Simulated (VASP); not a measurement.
# KMgH3 (P4/mmm) in VASP: further runs

Runs on KMgH3. Level: r2SCAN. Tasks: single point.

Everything below comes from runs of VASP 6.6.1. Logs are shortened: lines on timing, memory, paths and dates and some standing lists are left out, and cuts for length are marked.

### Step 1. The cell of the first run

The structure is tetragonal, space group P4/mmm (No. 123). The conventional cell has a = 3.824 Å, b = 3.824 Å, c = 4.126 Å, α = 90.00°, β = 90.00°, γ = 90.00°. Within 3.6 Å of K (site symmetry 4/mmm) lie 12 H at 2.70 to 2.81 Å and 8 Mg at 3.40 Å. Mg (site symmetry 4/mmm) has 6 H at 1.91 to 2.06 Å within 2.5 Å. H (site symmetry mmm) has 2 Mg at 1.91 Å within 2.5 Å. Within 2.7 Å of H (site symmetry 4/mmm) lie 2 Mg at 2.06 Å.

### Step 2. Single point, r2SCAN (strain -0.050 along x and y, +0.025 along z)

Contents of POSCAR:

```
KMgH3
1.0
    3.8237500000      0.0000000000      0.0000000000
    0.0000000000      3.8237500000      0.0000000000
    0.0000000000      0.0000000000      4.1256250000
K Mg H
1 1 3
Direct
    0.0000000000      0.0000000000      0.0000000000
    0.5000000000      0.5000000000      0.5000000000
    0.0000000000      0.5000000000      0.5000000000
    0.5000000000      0.0000000000      0.5000000000
    0.5000000000      0.5000000000      0.0000000000
```

Contents of INCAR.step1:

```
SYSTEM = KMgH3
PREC = Accurate ; ENCUT = 520
ISMEAR = 0 ; SIGMA = 0.05
LREAL = .FALSE. ; LASPH = .TRUE.
NELM = 80 ; NBANDS = 15
GGA = PE ; ALGO = Normal
EDIFF = 1E-4 ; LWAVE = .TRUE.
LCHARG = .FALSE.
```

Contents of INCAR.step2:

```
SYSTEM = KMgH3
PREC = Accurate ; ENCUT = 520
EDIFF = 1E-6 ; ISMEAR = 0
SIGMA = 0.05 ; LREAL = .FALSE.
LASPH = .TRUE. ; NELM = 80
ALGO = Normal ; ISIF = 2
LWAVE = .FALSE. ; LCHARG = .FALSE.
METAGGA = R2SCAN ; LMIXTAU = .TRUE.
NBANDS = 15 ; ISTART = 1
```

Contents of KPOINTS:

```
Automatic mesh
0
G
  6 6 6
  0 0 0
```

Potentials or basis: VASP PAW PBE potentials, release 64 (K_sv, Mg, H).

Started as:

```
> cat potpaw_PBE.64/K_sv/POTCAR potpaw_PBE.64/Mg/POTCAR potpaw_PBE.64/H/POTCAR > POTCAR
> cp INCAR.step1 INCAR
> mpirun -np 1 vasp_std > vasp.out
> cp INCAR.step2 INCAR
> mpirun -np 1 vasp_std > vasp.out
```

OUTCAR:

```text
SYSTEM = KMgH3
   PREC = Accurate
   ENCUT = 520
   EDIFF = 1E-6
   ISMEAR = 0
   LREAL = .FALSE.
   LASPH = .TRUE.
   NELM = 80
   ISIF = 2
   METAGGA = R2SCAN
   ISTART = 1

 ion  position               nearest neighbor table
   1  0.000  0.000  0.000-   2 3.40   2 3.40   2 3.40   2 3.40   2 3.40   2 3.40   2 3.40   2 3.40

   2  0.500  0.500  0.500-   3 1.91   4 1.91   4 1.91   3 1.91   5 2.06   5 2.06   1 3.40   1 3.40
                             1 3.40   1 3.40   1 3.40   1 3.40   1 3.40   1 3.40
   3  0.000  0.500  0.500-   2 1.91   2 1.91
   4  0.500  0.000  0.500-   2 1.91   2 1.91
   5  0.500  0.500  0.000-   2 2.06   2 2.06

  LATTYP: Found a simple tetragonal cell.
 ALAT       =     3.8237500000
 C/A-ratio  =     1.0789473684

  Lattice vectors:

 A1 = (   3.8237500000,   0.0000000000,   0.0000000000)
 A2 = (   0.0000000000,   3.8237500000,   0.0000000000)
 A3 = (   0.0000000000,   0.0000000000,   4.1256250000)

Analysis of symmetry for initial positions (statically):
=====================================================================
 Subroutine PRICEL returns:
 Original cell was already a primitive cell.

 Routine SETGRP: Setting up the symmetry group for a
 simple tetragonal supercell.

 Subroutine GETGRP returns: Found 16 space group operations
 (whereof 16 operations were pure point group operations)
 out of a pool of 16 trial point group operations.

The static configuration has the point symmetry D_4h.

Analysis of symmetry for dynamics (positions and initial velocities):
=====================================================================
 Subroutine PRICEL returns:
 Original cell was already a primitive cell.

 Routine SETGRP: Setting up the symmetry group for a
 simple tetragonal supercell.

 Subroutine GETGRP returns: Found 16 space group operations
 (whereof 16 operations were pure point group operations)
 out of a pool of 16 trial point group operations.

The dynamic configuration has the point symmetry D_4h.

 Subroutine INISYM returns: Found 16 space group operations
 (whereof 16 operations are pure point group operations),
 and found     1 'primitive' translations

----------------------------------------------------------------------------------------

                                     Primitive cell

[... 102 lines left out ...]
   ISIF   =      2    stress and relaxation
   ISYM   =      2    0-nonsym 1-usesym 2-fastsym
   POTIM  = 0.5000    time-step for ionic-motion
   TEBEG  =    0.0;   TEEND  =   0.0 temperature during run
   PSTRESS=    0.0 pullay stress
   NELECT =      14.0000    total number of electrons
   NUPDOWN=      -1.0000    fix difference up-down
   EMIN   =  10.00;   EMAX   =-10.00  energy-range for DOS
   EFERMI =   0.00;   METHOD = LEGACY
   ISMEAR =     0;   SIGMA  =   0.05  broadening in eV -4-tet -1-fermi 0-gaus
   EFERMI_NEDOS =   21; number of points for ismear=-14 and -15
   IALGO  =     38    algorithm
   IMIX   =      4    mixing-type and parameters
     AMIX     =   0.40;   BMIX     =  1.00
     AMIX_MAG =   1.60;   BMIX_MAG =  1.00
  volume/ion in A,a.u.               =      12.06        81.41
  Fermi-wavevector in a.u.,A,eV,Ry     =   1.006069  1.901195 13.771485  1.012176
  Thomas-Fermi vector in A             =   2.138789
   LORBIT       =      0    0 simple, 1 ext, 2 COOP (PROOUT), +10 PAW based schemes
   METAGGA = R2SCAN    functional components
   LHFCALC =     F    Hartree Fock is set to
   AEXX    =    0.0000 exact exchange contribution
   IVDW    =     0    specifies the selected vdW correction
   LEPSILON=     F    determine dielectric tensor
   LRPA    =     F    only Hartree local field effects (RPA)
 non-spin polarized calculation
 Gauss-broadening in eV      SIGMA  =   0.05
  energy-cutoff  :      520.00
  volume of cell :       60.32
 maximum number of plane-waves:      1640
   NGX = 15   NGY = 15   NGZ = 15

 number of electron      14.0000000 magnetization

 Free energy of the ion-electron system (eV)
  ---------------------------------------------------
  ext. energy  EPLUGINS =         0.00000000
  ---------------------------------------------------
  free energy    TOTEN  =       -22.26205064 eV

  energy without entropy =      -22.26205064  energy(sigma->0) =      -22.26205064

 E-fermi :   0.1000     XC(G=0):  -9.0030

 val. band max:       -0.2157904339   @ k =   0.0000   0.0000   0.5000
 cond. band min:       3.1435723572   @ k =   0.5000   0.5000   0.5000
 fundamental gap:      3.3593627911
 Fermi energy:         0.0999722751

 k-point     1 :       0.0000    0.0000    0.0000
  band No.  band energies     occupation
      1     -30.2899      2.00000
      2     -13.0175      2.00000
      3     -12.9457      2.00000
      4     -12.9457      2.00000
      5      -5.9934      2.00000
      6      -0.9245      2.00000
      7      -0.5807      2.00000
      8       5.7649      0.00000
      9       6.9584      0.00000
     10       6.9584      0.00000
     11       8.3204      0.00000
     12       9.2855      0.00000
     13       9.6870      0.00000
     14       9.6870      0.00000
[... 401 lines left out ...]
      2     -13.2613      2.00000
      3     -13.1174      2.00000
      4     -12.9042      2.00000
      5      -3.6009      2.00000
      6      -2.6134      2.00000
      7      -1.5323      2.00000
      8       4.6118      0.00000
      9       6.7505      0.00000
     10       7.1230      0.00000
     11       8.1411      0.00000
     12       8.8284      0.00000
     13      10.1425      0.00000
     14      10.1535      0.00000
     15      11.4620      0.00000

 [... further k-points ...]
[... 5 lines left out ...]
  --------------------------------------------------------------------------------------
  -------------------------------------------------------------------------------------
  Total        1.4424638      1.4424638     -0.3031029      0.0000000     -0.0000000      0.0000000
  in kB       38.3130545     38.3130545     -8.0506672      0.0000000     -0.0000000      0.0000000
  external PRESSURE =      22.8584806 kB  Pullay stress =       0.0000000 kB

 VOLUME and BASIS-vectors are now :
 -----------------------------------------------------------------------------
  energy-cutoff  :      520.00
  volume of cell :       60.32
      direct lattice vectors                 reciprocal lattice vectors
     3.823750000  0.000000000  0.000000000     0.261523374  0.000000000  0.000000000
     0.000000000  3.823750000  0.000000000     0.000000000  0.261523374  0.000000000
     0.000000000  0.000000000  4.125625000     0.000000000  0.000000000  0.242387517

 POSITION                                       TOTAL-FORCE (eV/Angst)
 -----------------------------------------------------------------------------------
      0.00000      0.00000      0.00000         0.000000      0.000000      0.000000
      1.91187      1.91187      2.06281         0.000000      0.000000      0.000000
      0.00000      1.91187      2.06281         0.000000      0.000000      0.000000
      1.91187      0.00000      2.06281         0.000000      0.000000      0.000000
      1.91187      1.91187      0.00000         0.000000      0.000000      0.000000
 -----------------------------------------------------------------------------------
    total drift:                               -0.000000     -0.000000     -0.000000

  FREE ENERGIE OF THE ION-ELECTRON SYSTEM (eV)
  ---------------------------------------------------
  free  energy   TOTEN  =       -22.2620506424 eV

  energy  without entropy=      -22.2620506424  energy(sigma->0) =      -22.26205064
```

OUTCAR.step1:

```text
SYSTEM = KMgH3
   PREC = Accurate
   ENCUT = 520
   ISMEAR = 0
   LREAL = .FALSE.
   LASPH = .TRUE.
[... 667 lines left out ...]
      0.00000      1.91187      2.06281         0.000000      0.000000      0.000000
      1.91187      0.00000      2.06281         0.000000      0.000000      0.000000
      1.91187      1.91187      0.00000         0.000000      0.000000      0.000000
 -----------------------------------------------------------------------------------
    total drift:                               -0.000000     -0.000000      0.000000

  FREE ENERGIE OF THE ION-ELECTRON SYSTEM (eV)
  ---------------------------------------------------
  free  energy   TOTEN  =       -13.9154985291 eV

  energy  without entropy=      -13.9154985291  energy(sigma->0) =      -13.91549853
```

OSZICAR.step1:

```text
N       E                     dE             d eps       ncg     rms          rms(c)
DAV:   1     0.588262222582E+02    0.58826E+02   -0.61390E+03  1200   0.832E+02
DAV:   2    -0.119002473616E+02   -0.70726E+02   -0.66716E+02  1543   0.210E+02
DAV:   3    -0.149420009141E+02   -0.30418E+01   -0.30306E+01  1684   0.345E+01
DAV:   4    -0.150622063010E+02   -0.12021E+00   -0.12019E+00  1646   0.592E+00
DAV:   5    -0.150634790530E+02   -0.12728E-02   -0.12727E-02  1747   0.655E-01    0.659E+00
DAV:   6    -0.141922661599E+02    0.87121E+00   -0.40107E-01  1531   0.386E+00    0.429E+00
DAV:   7    -0.139052312855E+02    0.28703E+00   -0.66099E-01  1550   0.425E+00    0.153E+00
DAV:   8    -0.139144460504E+02   -0.92148E-02   -0.48801E-02  1519   0.162E+00    0.218E-01
DAV:   9    -0.139155348920E+02   -0.10888E-02   -0.28314E-03  1637   0.325E-01    0.132E-01
DAV:  10    -0.139154985291E+02    0.36363E-04   -0.30764E-04  1481   0.939E-02
   1 F= -.13915499E+02 E0= -.13915499E+02  d E =-.621709E-12
```

It took 2 min on 1 thread of Intel Xeon Platinum 8259CL at 2.50GHz (Skylake/Cascade Lake), shared host; peak memory 0.19 GiB.

Results:

```
Free energy            : -22.2621 eV
Pressure               : 2.3 GPa
Band gap on the k mesh : 3.36 eV, indirect (least direct gap 5.45 eV)
```

Stress tensor (GPa, compression positive):
```
 3.83  0.00  0.00
 0.00  3.83  0.00
 0.00  0.00 -0.81
```

Levels at points of the mesh, in eV from the valence-band top:
| k point | band 3 | band 4 | band 5 | band 6 | band 7 | band 8 | band 9 | band 10 | band 11 | band 12 |
| --- | --- | --- | --- | --- | --- | --- | --- | --- | --- | --- |
| (0.00, 0.00, 0.00) | -12.73 | -12.73 | -5.78 | -0.71 | -0.36 | 5.98 | 7.17 | 7.17 | 8.54 | 9.50 |
| (0.50, 0.00, 0.00) | -12.77 | -12.70 | -3.79 | -2.93 | -0.06 | 5.50 | 6.48 | 6.59 | 8.70 | 9.98 |
| (0.50, 0.50, 0.00) | -12.99 | -12.74 | -2.73 | -2.05 | -2.05 | 4.30 | 7.15 | 7.21 | 7.21 | 8.59 |
| (0.00, 0.00, 0.50) | -12.71 | -12.71 | -4.26 | -2.82 | 0.00 | 6.43 | 6.43 | 6.52 | 8.75 | 9.96 |
| (0.50, 0.00, 0.50) | -12.95 | -12.68 | -3.15 | -2.19 | -1.77 | 4.30 | 7.42 | 7.83 | 8.05 | 9.51 |
| (0.50, 0.50, 0.50) | -12.95 | -12.88 | -2.30 | -2.30 | -2.09 | 3.36 | 6.30 | 6.71 | 6.71 | 11.09 |

Caveat: the cell differs from its parent crystal (strain -0.050 along x and y, +0.025 along z); the PAW data sets were made with another functional, which shifts forces and pressure a little. A k mesh can miss the band edges.

### Step 3. Single point, r2SCAN (strain -0.050 along x and y, +0.050 along z)

POSCAR, as its differences from that of step 2:

```diff
@@ -4,3 +4,3 @@
     0.0000000000      3.8237500000      0.0000000000
-    0.0000000000      0.0000000000      4.1256250000
+    0.0000000000      0.0000000000      4.2262500000
 K Mg H
```

Contents of INCAR.step1:

```
  PREC = Accurate
  ENCUT = 520
  ISMEAR = 0
  SIGMA = 0.05
  LREAL = F
  LASPH = T
  NELM = 80
  NBANDS = 15
  GGA = PE
  ALGO = Normal
  EDIFF = 1E-4
  LWAVE = T
  LCHARG = F
```

Contents of INCAR.step2:

```
  PREC = Accurate
  ENCUT = 520
  EDIFF = 1E-7
  ISMEAR = 0
  SIGMA = 0.05
  LREAL = F
  LASPH = T
  NELM = 80
  ALGO = Normal
  ISIF = 2
  LWAVE = F
  LCHARG = T
  METAGGA = R2SCAN
  LMIXTAU = T
  LELF = T
  LVHAR = T
  NBANDS = 15
  ISTART = 1
```

Contents of KPOINTS:

```
Automatic mesh
0
Gamma
  6 6 6
```

Potentials or basis: VASP PAW PBE potentials, release 64 (K_sv, Mg, H).

Started as:

```
> cat potpaw_PBE.64/K_sv/POTCAR potpaw_PBE.64/Mg/POTCAR potpaw_PBE.64/H/POTCAR > POTCAR
> cp INCAR.step1 INCAR
> mpirun -np 1 vasp_std > vasp.out
> cp INCAR.step2 INCAR
> mpirun -np 1 vasp_std > vasp.out
```

OUTCAR:

```text
PREC = Accurate
   ENCUT = 520
   EDIFF = 1E-7
   ISMEAR = 0
   LREAL = F
   LASPH = T
   NELM = 80
   ISIF = 2
   METAGGA = R2SCAN
   ISTART = 1

 ion  position               nearest neighbor table
   1  0.000  0.000  0.000-   2 3.43   2 3.43   2 3.43   2 3.43   2 3.43   2 3.43   2 3.43   2 3.43

   2  0.500  0.500  0.500-   3 1.91   4 1.91   4 1.91   3 1.91   5 2.11   5 2.11   1 3.43   1 3.43
                             1 3.43   1 3.43   1 3.43   1 3.43   1 3.43   1 3.43
   3  0.000  0.500  0.500-   2 1.91   2 1.91
   4  0.500  0.000  0.500-   2 1.91   2 1.91
   5  0.500  0.500  0.000-   2 2.11   2 2.11

  LATTYP: Found a simple tetragonal cell.
 ALAT       =     3.8237500000
 C/A-ratio  =     1.1052631579

  Lattice vectors:

 A1 = (   3.8237500000,   0.0000000000,   0.0000000000)
 A2 = (   0.0000000000,   3.8237500000,   0.0000000000)
 A3 = (   0.0000000000,   0.0000000000,   4.2262500000)

Analysis of symmetry for initial positions (statically):
=====================================================================
 Subroutine PRICEL returns:
 Original cell was already a primitive cell.
[... 196 lines left out ...]
     12       9.2695      0.00000
     13       9.4993      0.00000
     14       9.4993      0.00000
[... 401 lines left out ...]
      2     -13.3770      2.00000
      3     -13.2280      2.00000
      4     -13.0258      2.00000
      5      -3.6566      2.00000
      6      -2.7265      2.00000
      7      -1.5773      2.00000
      8       4.4715      0.00000
      9       6.5000      0.00000
     10       7.0859      0.00000
     11       8.1204      0.00000
     12       8.6407      0.00000
     13       9.8610      0.00000
     14       9.9798      0.00000
     15      11.2738      0.00000

 [... further k-points ...]

------------------------ aborting loop because EDIFF is reached ----------------------------------------

  FORCE on cell =-STRESS in cart. coord.  units (eV):
  Direction    XX          YY          ZZ          XY          YZ          ZX
  --------------------------------------------------------------------------------------
  -------------------------------------------------------------------------------------
  Total        1.2644706      1.2644706     -0.9005841      0.0000000      0.0000000      0.0000000
  in kB       32.7857531     32.7857531    -23.3507413      0.0000000      0.0000000      0.0000000
  external PRESSURE =      14.0735883 kB  Pullay stress =       0.0000000 kB

 VOLUME and BASIS-vectors are now :
 -----------------------------------------------------------------------------
  energy-cutoff  :      520.00
  volume of cell :       61.79
      direct lattice vectors                 reciprocal lattice vectors
     3.823750000  0.000000000  0.000000000     0.261523374  0.000000000  0.000000000
     0.000000000  3.823750000  0.000000000     0.000000000  0.261523374  0.000000000
     0.000000000  0.000000000  4.226250000     0.000000000  0.000000000  0.236616386

 POSITION                                       TOTAL-FORCE (eV/Angst)
 -----------------------------------------------------------------------------------
      0.00000      0.00000      0.00000         0.000000      0.000000      0.000000
      1.91187      1.91187      2.11313         0.000000      0.000000      0.000000
      0.00000      1.91187      2.11313         0.000000      0.000000      0.000000
      1.91187      0.00000      2.11313         0.000000      0.000000      0.000000
      1.91187      1.91187      0.00000         0.000000      0.000000      0.000000
 -----------------------------------------------------------------------------------
    total drift:                               -0.000000     -0.000000     -0.000000

  FREE ENERGIE OF THE ION-ELECTRON SYSTEM (eV)
  ---------------------------------------------------
  free  energy   TOTEN  =       -22.2486383127 eV

  energy  without entropy=      -22.2486383127  energy(sigma->0) =      -22.24863831
```

Wall time 2 min (1 thread of Intel Xeon Platinum 8259CL at 2.50GHz (Skylake/Cascade Lake), shared host); peak memory 0.19 GiB.

Results:

```
Free energy            : -22.2486 eV
Pressure               : 1.4 GPa
Band gap on the k mesh : 3.27 eV, indirect (least direct gap 5.28 eV)
```

Stress tensor (GPa, compression positive):
```
 3.28  0.00  0.00
 0.00  3.28  0.00
 0.00  0.00 -2.34
```

Caveat: the cell differs from its parent crystal (strain -0.050 along x and y, +0.050 along z); the PAW data sets were made with another functional, which shifts forces and pressure a little.
